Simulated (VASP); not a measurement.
# TaBeB (P-6m2) in VASP: single point with r2SCAN

Aim: the single point of TaBeB with r2SCAN.

Program: VASP 6.6.1. These are calculated values, not measurements. Logs are shortened: lines on timing, memory, paths and dates and some standing lists are left out, and cuts for length are marked.

### 1 The structure

It takes space group P-6m2 (No. 187, hexagonal). Conventional cell: a = 3.246 Å, b = 3.246 Å, c = 3.244 Å, α = 90.00°, β = 90.00°, γ = 120.00°. Ta (site symmetry -6m2) has 6 Be at 2.48 Å and 6 B at 2.48 Å as nearest neighbours. Around Be (site symmetry -6m2) lie 3 B at 1.87 Å. B (site symmetry -6m2) is surrounded by 3 Be at 1.87 Å.

The cell comes from a database or a generator and needn't be the stable form of this composition.

### 2 Single point, r2SCAN

POSCAR reads:

```
TaBeB
1.0
    3.2464059109      0.0000000000      0.0000000000
   -1.6232029554      2.8114699898      0.0000000000
    0.0000000000      0.0000000000      3.2443223065
Ta Be B
1 1 1
Direct
    0.3333333333      0.6666666667      0.0000000000
    0.6666666667      0.3333333333      0.5000000000
    0.0000000000      0.0000000000      0.5000000000
```

INCAR.step1 reads:

```
SYSTEM = TaBeB
  PREC = Accurate
  ENCUT = 520
  ISMEAR = 0
  SIGMA = 0.1
  LREAL = .FALSE.
  LASPH = .TRUE.
  NELM = 100
  NBANDS = 15
  GGA = PE
  ALGO = Normal
  EDIFF = 1E-4
  LWAVE = .TRUE.
  LCHARG = .FALSE.
```

INCAR.step2 reads:

```
SYSTEM = TaBeB
  PREC = Accurate
  ENCUT = 520
  EDIFF = 1E-6
  ISMEAR = 0
  SIGMA = 0.1
  LREAL = .FALSE.
  LASPH = .TRUE.
  NELM = 100
  ALGO = Normal
  ISIF = 2
  LWAVE = .FALSE.
  LCHARG = .TRUE.
  METAGGA = R2SCAN
  LMIXTAU = .TRUE.
  LELF = .TRUE.
  LVHAR = .TRUE.
  NBANDS = 15
  ISTART = 1
```

KPOINTS reads:

```
Automatic mesh
0
G
  15 15 14
  0 0 0
```

Potentials or basis: VASP PAW PBE potentials, release 64 (Ta_pv, Be, B).

Launch:

```sh
cat potpaw_PBE.64/Ta_pv/POTCAR potpaw_PBE.64/Be/POTCAR potpaw_PBE.64/B/POTCAR > POTCAR
cp INCAR.step1 INCAR
mpirun -np 1 vasp_std > vasp.out
cp INCAR.step2 INCAR
mpirun -np 1 vasp_std > vasp.out
```

OUTCAR:

```text
SYSTEM = TaBeB
   PREC = Accurate
   ENCUT = 520
   EDIFF = 1E-6
   ISMEAR = 0
   LREAL = .FALSE.
   LASPH = .TRUE.
   NELM = 100
   ISIF = 2
   METAGGA = R2SCAN
   ISTART = 1

 ion  position               nearest neighbor table
   1  0.333  0.667  0.000-   2 2.48   2 2.48   3 2.48   3 2.48   2 2.48   2 2.48   3 2.48   3 2.48
                             3 2.48   3 2.48   2 2.48   2 2.48
   2  0.667  0.333  0.500-   3 1.87   3 1.87   3 1.87   1 2.48   1 2.48   1 2.48   1 2.48   1 2.48
                             1 2.48
   3  0.000  0.000  0.500-   2 1.87   2 1.87   2 1.87   1 2.48   1 2.48   1 2.48   1 2.48   1 2.48
                             1 2.48

  LATTYP: Found a hexagonal cell.
 ALAT       =     3.2464059109
 C/A-ratio  =     0.9993581812

  Lattice vectors:

 A1 = (   3.2464059109,   0.0000000000,   0.0000000000)
 A2 = (  -1.6232029554,   2.8114699898,   0.0000000000)
 A3 = (   0.0000000000,   0.0000000000,   3.2443223065)

Analysis of symmetry for initial positions (statically):
=====================================================================
 Subroutine PRICEL returns:
 Original cell was already a primitive cell.

 Routine SETGRP: Setting up the symmetry group for a
 hexagonal supercell.

 Subroutine GETGRP returns: Found 12 space group operations
 (whereof 12 operations were pure point group operations)
 out of a pool of 24 trial point group operations.

The static configuration has the point symmetry D_3h.

Analysis of symmetry for dynamics (positions and initial velocities):
=====================================================================
 Subroutine PRICEL returns:
 Original cell was already a primitive cell.

 Routine SETGRP: Setting up the symmetry group for a
 hexagonal supercell.

 Subroutine GETGRP returns: Found 12 space group operations
 (whereof 12 operations were pure point group operations)
 out of a pool of 24 trial point group operations.

The dynamic configuration has the point symmetry D_3h.

 Subroutine INISYM returns: Found 12 space group operations
 (whereof 12 operations are pure point group operations),
 and found     1 'primitive' translations

----------------------------------------------------------------------------------------

                                     Primitive cell

  volume of cell :      29.6115

  direct lattice vectors                    reciprocal lattice vectors
     3.246405911  0.000000000  0.000000000     0.308032953  0.177842908  0.000000000
    -1.623202955  2.811469990  0.000000000     0.000000000  0.355685817  0.000000000
     0.000000000  0.000000000  3.244322306     0.000000000  0.000000000  0.308230782
[... 101 lines left out ...]
   ISMEAR =     0;   SIGMA  =   0.10  broadening in eV -4-tet -1-fermi 0-gaus
   EFERMI_NEDOS =   21; number of points for ismear=-14 and -15
   IALGO  =     38    algorithm
   IMIX   =      4    mixing-type and parameters
     AMIX     =   0.40;   BMIX     =  1.00
     AMIX_MAG =   1.60;   BMIX_MAG =  1.00
  volume/ion in A,a.u.               =       9.87        66.61
  Fermi-wavevector in a.u.,A,eV,Ry     =   1.333403  2.519766 24.190660  1.777963
  Thomas-Fermi vector in A             =   2.462264
   LORBIT       =      0    0 simple, 1 ext, 2 COOP (PROOUT), +10 PAW based schemes
   METAGGA = R2SCAN    functional components
   LHFCALC =     F    Hartree Fock is set to
   AEXX    =    0.0000 exact exchange contribution
   IVDW    =     0    specifies the selected vdW correction
   LEPSILON=     F    determine dielectric tensor
   LRPA    =     F    only Hartree local field effects (RPA)
 non-spin polarized calculation
 Gauss-broadening in eV      SIGMA  =   0.10
  energy-cutoff  :      520.00
  volume of cell :       29.61
 maximum number of plane-waves:       822
   NGX = 13   NGY = 13   NGZ = 13

 number of electron      16.0000002 magnetization

 Free energy of the ion-electron system (eV)
  ---------------------------------------------------
  ext. energy  EPLUGINS =         0.00000000
  ---------------------------------------------------
  free energy    TOTEN  =       -62.41345555 eV

  energy without entropy =      -62.41207534  energy(sigma->0) =      -62.41276544

 E-fermi :   7.1514     XC(G=0): -13.5697

 val. band max:        7.1018601163   @ k =   0.0667   0.0000   0.2857
 cond. band min:       7.1898407607   @ k =   0.4000   0.2000   0.0000
 fundamental gap:      0.0879806445
 Fermi energy:         7.1514388260

 k-point     1 :       0.0000    0.0000    0.0000
  band No.  band energies     occupation
      1     -28.5206      2.00000
      2     -28.3668      2.00000
      3     -28.3668      2.00000
      4      -5.5081      2.00000
      5       4.1185      2.00000
      6       4.3601      2.00000
      7       4.3601      2.00000
      8       6.6678      2.00000
      9       9.9962      0.00000
     10       9.9962      0.00000
     11      12.4213      0.00000
     12      12.4213      0.00000
     13      13.3637      0.00000
     14      14.6751      0.00000
[... 401 lines left out ...]
      2     -28.5522      2.00000
      3     -28.4551      2.00000
      4      -1.6457      2.00000
      5       0.0997      2.00000
      6       2.2918      2.00000
      7       4.6738      2.00000
      8       7.0872      1.63626
      9       7.1898      0.58707
     10       9.8013      0.00000
     11      10.7183      0.00000
     12      14.8532      0.00000
     13      16.9076      0.00000
     14      18.1308      0.00000
     15      18.3680      0.00000

 [... further k-points ...]

------------------------ aborting loop because EDIFF is reached ----------------------------------------

  FORCE on cell =-STRESS in cart. coord.  units (eV):
  Direction    XX          YY          ZZ          XY          YZ          ZX
  --------------------------------------------------------------------------------------
  -------------------------------------------------------------------------------------
  Total        0.1313022      0.1313022      0.1229932      0.0000000      0.0000000     -0.0000000
  in kB        7.1043168      7.1043168      6.6547465      0.0000000      0.0000000     -0.0000000
  external PRESSURE =       6.9544600 kB  Pullay stress =       0.0000000 kB

 VOLUME and BASIS-vectors are now :
 -----------------------------------------------------------------------------
  energy-cutoff  :      520.00
  volume of cell :       29.61
      direct lattice vectors                 reciprocal lattice vectors
     3.246405911  0.000000000  0.000000000     0.308032953  0.177842908  0.000000000
    -1.623202955  2.811469990  0.000000000     0.000000000  0.355685817  0.000000000
     0.000000000  0.000000000  3.244322306     0.000000000  0.000000000  0.308230782

 POSITION                                       TOTAL-FORCE (eV/Angst)
 -----------------------------------------------------------------------------------
     -0.00000      1.87431      0.00000        -0.000000      0.000000      0.000000
      1.62320      0.93716      1.62216        -0.000000      0.000000      0.000000
      0.00000      0.00000      1.62216         0.000000     -0.000000      0.000000
 -----------------------------------------------------------------------------------
    total drift:                               -0.000000      0.000000     -0.000000

  FREE ENERGIE OF THE ION-ELECTRON SYSTEM (eV)
  ---------------------------------------------------
  free  energy   TOTEN  =       -62.4134555483 eV

  energy  without entropy=      -62.4120753398  energy(sigma->0) =      -62.41276544
```

OUTCAR.step1:

```text
SYSTEM = TaBeB
   PREC = Accurate
   ENCUT = 520
   ISMEAR = 0
   LREAL = .FALSE.
   LASPH = .TRUE.
[... 661 lines left out ...]
     -0.00000      1.87431      0.00000        -0.000000      0.000000      0.000000
      1.62320      0.93716      1.62216         0.000000      0.000000      0.000000
      0.00000      0.00000      1.62216         0.000000      0.000000      0.000000
 -----------------------------------------------------------------------------------
    total drift:                                0.000000     -0.000000     -0.000000

  FREE ENERGIE OF THE ION-ELECTRON SYSTEM (eV)
  ---------------------------------------------------
  free  energy   TOTEN  =       -24.3160767813 eV

  energy  without entropy=      -24.3146069136  energy(sigma->0) =      -24.31534185
```

Wall time 2.8 min (1 thread of Intel Xeon Platinum 8259CL at 2.50GHz (Skylake/Cascade Lake), shared host); peak memory 0.24 GiB.

What came out:

| Property | Result |
| --- | --- |
| Free energy | -62.4135 eV |
| Pressure | 0.7 GPa |
| Band gap on the k mesh | none (metal or under the smearing width) |

Levels at points of the mesh, in eV from the Fermi level:
| k point | band 4 | band 5 | band 6 | band 7 | band 8 | band 9 | band 10 | band 11 | band 12 | band 13 |
| --- | --- | --- | --- | --- | --- | --- | --- | --- | --- | --- |
| (0.00, 0.00, 0.00) | -12.66 | -3.03 | -2.79 | -2.79 | -0.48 | 2.84 | 2.84 | 5.27 | 5.27 | 6.21 |
| (0.00, 0.00, 0.50) | -9.25 | -8.22 | -0.95 | -0.95 | 0.10 | 0.10 | 1.18 | 1.18 | 3.48 | 6.43 |

Caveat: the PAW data sets were made with another functional, which shifts forces and pressure a little. Spin-orbit coupling is left out, which matters for the levels of Ta.
